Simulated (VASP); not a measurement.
# Al16Pt8O (a cell with a defect) in VASP: a series of runs, part 2 of 2

VASP 6.6.1.

## Step 3: Single point, PBE

Input file INCAR:

```
PREC = Accurate
ENCUT = 520
EDIFF = 1E-6
ISMEAR = 0
SIGMA = 0.1
LREAL = Auto
LASPH = True
NELM = 100
ALGO = Fast
ISIF = 2
LWAVE = False
LCHARG = True
GGA = PE
LELF = True
LVHAR = True
NBANDS = 85
```

Input file KPOINTS:

```
Automatic mesh
0
Gamma
  3 3 3
```

Input file POSCAR:

```
Al16Pt8O
1.0
    5.9464082371      0.0000000000      5.9464082371
    5.9464082371      5.9464082371      0.0000000000
    0.0000000000      5.9464082371      5.9464082371
Al Pt O
16 8 1
Direct
    0.1051726479      0.1070669007      0.1461180372
    0.1243297585      0.6318699205      0.1256730904
    0.6318838785      0.1244550442      0.1256122133
    0.6264067066      0.6259583687      0.1251303258
    0.1247469011      0.1247526188      0.6236194779
    0.1215591784      0.6264881844      0.6248695602
    0.6265555360      0.1215915509      0.6248691398
    0.6288332134      0.6287267626      0.6216683841
    0.3752530790      0.3752473613      0.3731153179
    0.3755616687      0.8680915931      0.3819774744
    0.8681578516      0.3756624017      0.3818335219
    0.8712582947      0.8711834596      0.3792266542
    0.3927734032      0.3950043297      0.8583653857
    0.3783887534      0.8734689569      0.8729942165
    0.8735050291      0.3784502191      0.8729453635
    0.8740354333      0.8736227472      0.8774785201
   -0.0023025664     -0.0023659660      0.5045331367
    0.0013948756      0.4986030864      0.4986077951
    0.4986039272      0.0013930258      0.4986136810
    0.4971194177      0.4970166666      0.5025041808
    0.0029527909      0.0029068808     -0.0033631226
   -0.0165031555      0.5165434961      0.0022584221
    0.5171721949     -0.0171833140      0.0023323323
    0.5023485406      0.5023265105     -0.0001396641
    0.2508868279      0.2491185336      0.0490084919
```

Potentials or basis: VASP PAW PBE potentials, release 64 (Al, Pt, O).

Started as:

```
> cat potpaw_PBE.64/Al/POTCAR potpaw_PBE.64/Pt/POTCAR potpaw_PBE.64/O/POTCAR > POTCAR
> mpirun -np 1 vasp_std > vasp.out
```

OUTCAR:

```text
PREC = Accurate
   ENCUT = 520
   EDIFF = 1E-6
   ISMEAR = 0
   LREAL = Auto
   LASPH = True
   NELM = 100
   ISIF = 2
   GGA = PE

 ion  position               nearest neighbor table
   1  0.105  0.107  0.146-  25 1.76  21 2.45  17 2.47  12 2.79  22 2.81  23 2.83  11 3.00  15 3.01
                            10 3.02  14 3.02
   2  0.124  0.632  0.126-  21 2.55  18 2.56  24 2.60  22 2.61  12 2.93  14 2.95   9 2.96  16 2.96
                            13 3.00  11 3.05
   3  0.632  0.124  0.126-  21 2.55  19 2.56  24 2.59  23 2.61  12 2.93  15 2.95   9 2.96  16 2.97
                            13 3.02  10 3.05
   4  0.626  0.626  0.125-  23 2.45  22 2.45  24 2.56  20 2.59  16 2.95  11 2.96  10 2.97  15 2.97
                            14 2.97   9 2.98
   5  0.125  0.125  0.624-  21 2.56  17 2.56  18 2.57  19 2.57  10 2.96  11 2.96   9 2.98  16 2.98
                            14 2.99  15 2.99
   6  0.122  0.626  0.625-  17 2.55  18 2.57  20 2.58  22 2.59  10 2.95  12 2.95  15 2.95  16 2.97
                             9 2.99  13 3.01
   7  0.627  0.122  0.625-  17 2.55  19 2.57  20 2.58  23 2.59  11 2.95  12 2.95  14 2.95  16 2.97
                             9 2.99  13 3.02
   8  0.629  0.629  0.622-  18 2.56  19 2.56  24 2.60  20 2.63  13 2.79  12 2.88  11 2.93  10 2.93
                            15 2.95  14 2.95
   9  0.375  0.375  0.373-  20 2.56  24 2.56  19 2.57  18 2.57   3 2.96   2 2.96   5 2.98   4 2.98
[... 25 lines left out ...]
  22  0.983  0.517  0.002-  25 2.28  16 2.45   4 2.45   6 2.59  15 2.59   2 2.61  11 2.61  13 2.81
                             1 2.81
  23  0.517  0.983  0.002-  25 2.27   4 2.45  16 2.45   7 2.59  14 2.59   3 2.61  10 2.61   1 2.83
                            13 2.83
  24  0.502  0.502  1.000-  13 2.47  14 2.55  15 2.55   4 2.56   9 2.56   3 2.59   2 2.60   8 2.60

  25  0.251  0.249  0.049-   1 1.76  13 1.76  23 2.27  22 2.28

  LATTYP: Found a face centered cubic cell.
 ALAT       =    11.8928164742

  Lattice vectors:

 A1 = (   5.9464082371,   0.0000000000,   5.9464082371)
 A2 = (   5.9464082371,   5.9464082371,   0.0000000000)
 A3 = (   0.0000000000,   5.9464082371,   5.9464082371)

Analysis of symmetry for initial positions (statically):
=====================================================================
 Subroutine PRICEL returns:
 Original cell was already a primitive cell.

 Routine SETGRP: Setting up the symmetry group for a
 face centered cubic supercell.

 Subroutine GETGRP returns: Found  1 space group operations
 (whereof  1 operations were pure point group operations)
 out of a pool of 48 trial point group operations.

The static configuration has the point symmetry C_1 .

Analysis of symmetry for dynamics (positions and initial velocities):
=====================================================================
 Subroutine PRICEL returns:
 Original cell was already a primitive cell.

 Routine SETGRP: Setting up the symmetry group for a
 face centered cubic supercell.

 Subroutine GETGRP returns: Found  1 space group operations
 (whereof  1 operations were pure point group operations)
 out of a pool of 48 trial point group operations.

The dynamic configuration has the point symmetry C_1 .

 Subroutine INISYM returns: Found  1 space group operations
[... 111 lines left out ...]
  0.333333  0.333333 -0.333333      2.000000
 -0.333333  0.333333 -0.333333      2.000000
  0.333333 -0.333333 -0.333333      2.000000
   k-points           NKPTS =     14   k-points in BZ     NKDIM =     14   number of bands    NBANDS=     85
   number of dos      NEDOS =    301   number of ions     NIONS =     25
   total plane-waves  NPLWV = 262144
   dimension x,y,z NGX =    64 NGY =   64 NGZ =   64
   dimension x,y,z NGXF=   128 NGYF=  128 NGZF=  128
   ions per type =              16   8   1
   NGX,Y,Z   is equivalent  to a cutoff of  12.65, 12.65, 12.65 a.u.
   NGXF,Y,Z  is equivalent  to a cutoff of  25.30, 25.30, 25.30 a.u.
 SYSTEM =  unknown system
   PREC   = accura    normal or accurate (medium, high low for compatibility)
   ISTART =      0    job   : 0-new  1-cont  2-samecut
   ICHARG =      2    charge: 1-file 2-atom 10-const
   ISPIN  =      1    spin polarized calculation?
   LNONCOLLINEAR =      F non collinear calculations
   LSORBIT =      F    spin-orbit coupling
   LASPH  =      T    aspherical Exc in radial PAW
   ENCUT  =  520.0 eV  38.22 Ry    6.18 a.u.  15.64 15.64 15.64*2*pi/ulx,y,z
   NELM   =    100;   NELMIN=  2; NELMDL= -5     # of ELM steps
   EDIFF  = 0.1E-05   stopping-criterion for ELM
   LREAL  =      T    real-space projection
   EDIFFG = 0.1E-04   stopping-criterion for IOM
   NSW    =      0    number of steps for IOM
   IBRION =     -1    ionic relax: 0-MD 1-quasi-New 2-CG
   NFREE  =      0    steps in history (QN), initial steepest desc. (CG)
   ISIF   =      2    stress and relaxation
   ISYM   =      2    0-nonsym 1-usesym 2-fastsym
   POTIM  = 0.5000    time-step for ionic-motion
   TEBEG  =    0.0;   TEEND  =   0.0 temperature during run
   PSTRESS=    0.0 pullay stress
   NELECT =     134.0000    total number of electrons
   NUPDOWN=      -1.0000    fix difference up-down
   EMIN   =  10.00;   EMAX   =-10.00  energy-range for DOS
   EFERMI =   0.00;   METHOD = LEGACY
   ISMEAR =     0;   SIGMA  =   0.10  broadening in eV -4-tet -1-fermi 0-gaus
   EFERMI_NEDOS =   21; number of points for ismear=-14 and -15
   IALGO  =     68    algorithm
   IMIX   =      4    mixing-type and parameters
     AMIX     =   0.40;   BMIX     =  1.00
     AMIX_MAG =   1.60;   BMIX_MAG =  1.00
  volume/ion in A,a.u.               =      16.82       113.51
  Fermi-wavevector in a.u.,A,eV,Ry     =   1.118180  2.113054 17.011724  1.250326
  Thomas-Fermi vector in A             =   2.254809
   LORBIT       =      0    0 simple, 1 ext, 2 COOP (PROOUT), +10 PAW based schemes
   GGA     = PE    functional components
   LHFCALC =     F    Hartree Fock is set to
   AEXX    =    0.0000 exact exchange contribution
   IVDW    =     0    specifies the selected vdW correction
   LEPSILON=     F    determine dielectric tensor
   LRPA    =     F    only Hartree local field effects (RPA)
 non-spin polarized calculation
 RMM-DIIS sequential band-by-band and
 Gauss-broadening in eV      SIGMA  =   0.10
  energy-cutoff  :      520.00
  volume of cell :      420.53
 maximum number of plane-waves:     11351
 NGX is ok and might be reduce to    64
   NGX = 31   NGY = 31   NGZ = 31

 number of electron     134.0000001 magnetization

 Free energy of the ion-electron system (eV)
  ---------------------------------------------------
  ext. energy  EPLUGINS =         0.00000000
  ---------------------------------------------------
  free energy    TOTEN  =      -136.50237040 eV

  energy without entropy =     -136.46615220  energy(sigma->0) =     -136.48426130

 E-fermi :   7.8458     XC(G=0): -10.7026

 val. band max:        7.7905442367   @ k =  -0.3333   0.3333   0.0000
 cond. band min:       7.8732658807   @ k =   0.3333   0.3333  -0.3333
 fundamental gap:      0.0827216440
 Fermi energy:         7.8458147486

 k-point     1 :       0.0000    0.0000    0.0000
  band No.  band energies     occupation
      1     -12.2138      2.00000
      2      -2.1847      2.00000
      3      -0.7713      2.00000
      4      -0.2412      2.00000
      5      -0.0351      2.00000
      6       0.2443      2.00000
[... 1137 lines left out ...]
     78      11.3615      0.00000
     79      11.4621      0.00000
 [bands above 79 left out]

------------------------ aborting loop because EDIFF is reached ----------------------------------------

  FORCE on cell =-STRESS in cart. coord.  units (eV):
  Direction    XX          YY          ZZ          XY          YZ          ZX
  --------------------------------------------------------------------------------------
  -------------------------------------------------------------------------------------
  Total        7.2029419      8.0087225      7.9796336     -0.0010554     -3.5961700      0.0022755
  in kB       27.4426683     30.5126317     30.4018052     -0.0040208    -13.7011377      0.0086694
  external PRESSURE =      29.4523684 kB  Pullay stress =       0.0000000 kB

 VOLUME and BASIS-vectors are now :
 -----------------------------------------------------------------------------
  energy-cutoff  :      520.00
  volume of cell :      420.53
      direct lattice vectors                 reciprocal lattice vectors
     5.946408237  0.000000000  5.946408237     0.084084372 -0.084084372  0.084084372
     5.946408237  5.946408237  0.000000000     0.084084372  0.084084372 -0.084084372
     0.000000000  5.946408237  5.946408237    -0.084084372  0.084084372  0.084084372

 POSITION                                       TOTAL-FORCE (eV/Angst)
 -----------------------------------------------------------------------------------
      1.26206      1.50554      1.49428        -0.020774      0.003255      0.004125
      4.49667      4.50466      1.48662        -0.001438     -0.003766      0.001433
      4.49750      1.48700      4.50438        -0.001926      0.000832     -0.003688
      7.44707      4.46628      4.46895        -0.002395     -0.003592     -0.004389
      1.48363      4.45013      4.45009         0.002415      0.001034      0.001016
      4.44819      7.44108      4.43857         0.002506     -0.002249      0.002870
[... 17 lines left out ...]
      5.97421      8.93262      8.93275         0.003054     -0.000431     -0.001022
      2.97324      1.77279      1.78330         0.000172      0.001925      0.000912
 -----------------------------------------------------------------------------------
    total drift:                               -0.000145      0.006514      0.013162

  FREE ENERGIE OF THE ION-ELECTRON SYSTEM (eV)
  ---------------------------------------------------
  free  energy   TOTEN  =      -136.5023703996 eV

  energy  without entropy=     -136.4661521992  energy(sigma->0) =     -136.48426130
```

Wall time 8.9 min (1 thread of AMD EPYC 9R45 (Zen 5), shared host); peak memory 0.74 GiB.

Results:

| Quantity | Value |
| --- | --- |
| Free energy | -136.5024 eV |
| Pressure | 2.9 GPa |
| Largest force | 0.021 eV/Å |
| Band gap on the k mesh | none (metal or under the smearing width) |

Forces on the atoms (eV/Å):
```
Al  -0.021  0.003  0.004
Al  -0.001 -0.004  0.001
Al  -0.002  0.001 -0.004
Al  -0.002 -0.004 -0.004
Al   0.002  0.001  0.001
Al   0.003 -0.002  0.003
Al   0.002  0.003 -0.002
Al  -0.004  0.001  0.001
Al  -0.002  0.001  0.001
Al   0.002  0.000 -0.004
Al   0.001 -0.003  0.002
Al   0.003  0.002  0.001
Al   0.020  0.002  0.005
Al  -0.002  0.003 -0.002
Al  -0.002 -0.002  0.003
Al   0.002 -0.004 -0.004
Pt  -0.003 -0.001 -0.002
Pt   0.000 -0.001  0.001
Pt   0.000  0.001  0.000
Pt   0.000  0.000  0.000
Pt   0.000  0.001  0.000
Pt  -0.001  0.007 -0.007
Pt   0.001 -0.007  0.006
Pt   0.003  0.000 -0.001
O    0.000  0.002  0.001
```

Stress tensor (GPa, compression positive):
```
 2.74  0.00  0.00
 0.00  3.05 -1.37
 0.00 -1.37  3.04
```

Spin-orbit coupling is left out, which matters for the levels of Pt.

## Step 4: Single point, PBE

Input file INCAR:

```
ALGO     = Fast           # electronic algorithm
EDIFF    = 1E-6           # SCF threshold, eV
ENCUT    = 520            # plane-wave cutoff, eV
GGA      = PE             # functional
ISIF     = 2              # what is computed and relaxed
ISMEAR   = 0              # smearing method
LASPH    = T              # aspherical terms in the spheres
LCHARG   = F              # write CHGCAR
LREAL    = Auto         
LWAVE    = F              # write WAVECAR
NBANDS   = 85             # bands
NELM     = 100            # most SCF steps
PREC     = Accurate       # precision mode
SIGMA    = 0.1            # smearing width, eV
```

Input file KPOINTS:

```
k-points
0
Gamma
  3 3 3
```

Input file POSCAR:

```
Al16Pt8O
1.0
    5.9464082371      0.0000000000      5.9464082371
    5.9464082371      5.9464082371      0.0000000000
    0.0000000000      5.9464082371      5.9464082371
Al Pt O
16 8 1
Direct
    0.1042509991      0.1053731892      0.1465284530
    0.1237348616      0.6308155866      0.1260589536
    0.6308420731      0.1237751380      0.1260191817
    0.6264828871      0.6262647722      0.1244013143
    0.1246726546      0.1246501199      0.6243864114
    0.1221171623      0.6275286444      0.6236163667
    0.6275600079      0.1221396129      0.6236053517
    0.6291492866      0.6290717608      0.6213274220
    0.3753552415      0.3753293435      0.3737060107
    0.3762298031      0.8691596328      0.3806370013
    0.8691915849      0.3762664639      0.3806010132
    0.8709267500      0.8708593143      0.3795442408
    0.3945931572      0.3957905186      0.8561479127
    0.3778655804      0.8724417822      0.8732970884
    0.8724750796      0.3778866015      0.8732624457
    0.8737372701      0.8735223504      0.8771460505
   -0.0013487974     -0.0013809176      0.5034278476
    0.0016089545      0.4983953980      0.4992019353
    0.4984210437      0.0015821315      0.4992016830
    0.4981666044      0.4981186763      0.5009693047
    0.0018834058      0.0018401865     -0.0027496430
   -0.0171098243      0.5171178764      0.0012390673
    0.5174367244     -0.0174375852      0.0012456259
    0.5013846815      0.5013510477      0.0006952096
    0.2504509345      0.2495532498      0.0330368337
```

Potentials or basis: VASP PAW PBE potentials, release 64 (Al, Pt, O).

Started as:

```
> cat potpaw_PBE.64/Al/POTCAR potpaw_PBE.64/Pt/POTCAR potpaw_PBE.64/O/POTCAR > POTCAR
> mpirun -np 1 vasp_std > vasp.out
```

OUTCAR:

```text
EDIFF = 1E-6
   ENCUT = 520
   GGA = PE
   ISIF = 2
   ISMEAR = 0
   LASPH = T
   LREAL = Auto
   NELM = 100
   PREC = Accurate

 ion  position               nearest neighbor table
   1  0.104  0.105  0.147-  25 1.75  21 2.45  17 2.46  12 2.78  22 2.83  23 2.84  11 3.01  15 3.01
                            10 3.02  14 3.02
   2  0.124  0.631  0.126-  21 2.55  18 2.56  24 2.59  22 2.61  12 2.94  14 2.95  16 2.97   9 2.97
                            13 3.01  11 3.03
   3  0.631  0.124  0.126-  21 2.55  19 2.56  24 2.59  23 2.61  12 2.94  15 2.95  16 2.97   9 2.97
                            13 3.02  10 3.03
   4  0.626  0.626  0.124-  23 2.45  22 2.45  24 2.57  20 2.59  16 2.94  11 2.97  10 2.97  15 2.97
[... 1427 lines left out ...]
  in kB       28.9041450     32.3860015     32.3606167      0.0002786    -14.0125246      0.0013611
  external PRESSURE =      31.2169211 kB  Pullay stress =       0.0000000 kB

 VOLUME and BASIS-vectors are now :
 -----------------------------------------------------------------------------
  energy-cutoff  :      520.00
  volume of cell :      420.53
      direct lattice vectors                 reciprocal lattice vectors
     5.946408237  0.000000000  5.946408237     0.084084372 -0.084084372  0.084084372
     5.946408237  5.946408237  0.000000000     0.084084372  0.084084372 -0.084084372
     0.000000000  5.946408237  5.946408237    -0.084084372  0.084084372  0.084084372

 POSITION                                       TOTAL-FORCE (eV/Angst)
 -----------------------------------------------------------------------------------
      1.24651      1.49791      1.49124        -0.016937      0.000796     -0.001400
      4.48687      4.50069      1.48538         0.003005     -0.001437     -0.002421
      4.48726      1.48538      4.50061         0.002581     -0.002370     -0.001516
      7.44935      4.46377      4.46506        -0.003358     -0.003998     -0.004128
      1.48257      4.45408      4.45421         0.000327     -0.001089     -0.001254
      4.45770      7.43982      4.43444        -0.001964     -0.004136      0.003153
[... 17 lines left out ...]
      5.96268      2.98537      2.98557         0.008508     -0.001284     -0.001368
      2.97323      1.68040      1.68573        -0.000027      0.033957      0.034310
 -----------------------------------------------------------------------------------
    total drift:                               -0.000216      0.012048      0.014441

  FREE ENERGIE OF THE ION-ELECTRON SYSTEM (eV)
  ---------------------------------------------------
  free  energy   TOTEN  =      -136.4990582985 eV

  energy  without entropy=     -136.4639464656  energy(sigma->0) =     -136.48150238
```

OSZICAR:

```text
N       E                     dE             d eps       ncg     rms          rms(c)
DAV:   1     0.577949039272E+03    0.57795E+03   -0.57835E+04  2380   0.138E+03
DAV:   2    -0.986376265489E+02   -0.67659E+03   -0.63865E+03  2746   0.246E+02
DAV:   3    -0.142389114938E+03   -0.43751E+02   -0.42709E+02  2768   0.564E+01
DAV:   4    -0.143262319735E+03   -0.87320E+00   -0.86968E+00  2744   0.878E+00
DAV:   5    -0.143279170952E+03   -0.16851E-01   -0.16836E-01  2790   0.125E+00    0.260E+01
RMM:   6    -0.137321104079E+03    0.59581E+01   -0.35723E+01  2485   0.172E+01    0.758E+00
RMM:   7    -0.136697370674E+03    0.62373E+00   -0.25488E+00  2548   0.469E+00    0.463E+00
RMM:   8    -0.136498200950E+03    0.19917E+00   -0.59012E-01  2657   0.220E+00    0.999E-01
RMM:   9    -0.136496262467E+03    0.19385E-02   -0.13018E-01  2767   0.101E+00    0.542E-01
RMM:  10    -0.136498161464E+03   -0.18990E-02   -0.26271E-02  2785   0.412E-01    0.350E-01
RMM:  11    -0.136498892389E+03   -0.73093E-03   -0.70529E-03  2717   0.234E-01    0.102E-01
RMM:  12    -0.136499004859E+03   -0.11247E-03   -0.18699E-03  2874   0.112E-01    0.570E-02
RMM:  13    -0.136499053829E+03   -0.48970E-04   -0.39770E-04  2897   0.492E-02    0.203E-02
RMM:  14    -0.136499058317E+03   -0.44884E-05   -0.84344E-05  2800   0.244E-02    0.769E-03
RMM:  15    -0.136499058435E+03   -0.11749E-06   -0.19187E-05  2794   0.118E-02    0.707E-03
RMM:  16    -0.136499058299E+03    0.13647E-06   -0.50919E-06  2128   0.588E-03
   1 F= -.13649906E+03 E0= -.13648150E+03  d E =-.351118E-01
```

Wall time 9.3 min (1 thread of AMD EPYC 9R45 (Zen 5), shared host); peak memory 0.74 GiB.

Results:

* Free energy: -136.4991 eV
* Pressure: 3.1 GPa
* Largest force: 0.048 eV/Å
* Band gap on the k mesh: none (metal or under the smearing width)

Forces in eV/Å, atoms in the order of the input:
```
Al  -0.017  0.001 -0.001
Al   0.003 -0.001 -0.002
Al   0.003 -0.002 -0.002
Al  -0.003 -0.004 -0.004
Al   0.000 -0.001 -0.001
Al  -0.002 -0.004  0.003
Al  -0.002  0.003 -0.004
Al  -0.002 -0.001 -0.001
Al   0.000 -0.001 -0.001
Al  -0.003 -0.002 -0.002
Al  -0.003 -0.001 -0.002
Al   0.002 -0.001 -0.001
Al   0.017  0.000 -0.001
Al   0.002  0.003 -0.004
Al   0.002 -0.004  0.003
Al   0.003 -0.004 -0.004
Pt  -0.008 -0.001 -0.001
Pt   0.000 -0.004 -0.002
Pt   0.000 -0.002 -0.003
Pt  -0.003 -0.002 -0.002
Pt   0.003 -0.002 -0.002
Pt   0.000  0.002  0.000
Pt   0.000 -0.003  0.003
Pt   0.009 -0.001 -0.001
O    0.000  0.034  0.034
```

Levels at points of the mesh, in eV from the Fermi level:
```
           k point  band 65  band 66  band 67  band 68  band 69  band 70
(0.00, 0.00, 0.00)    -0.61     0.89     0.94     0.96     0.98     1.03
```
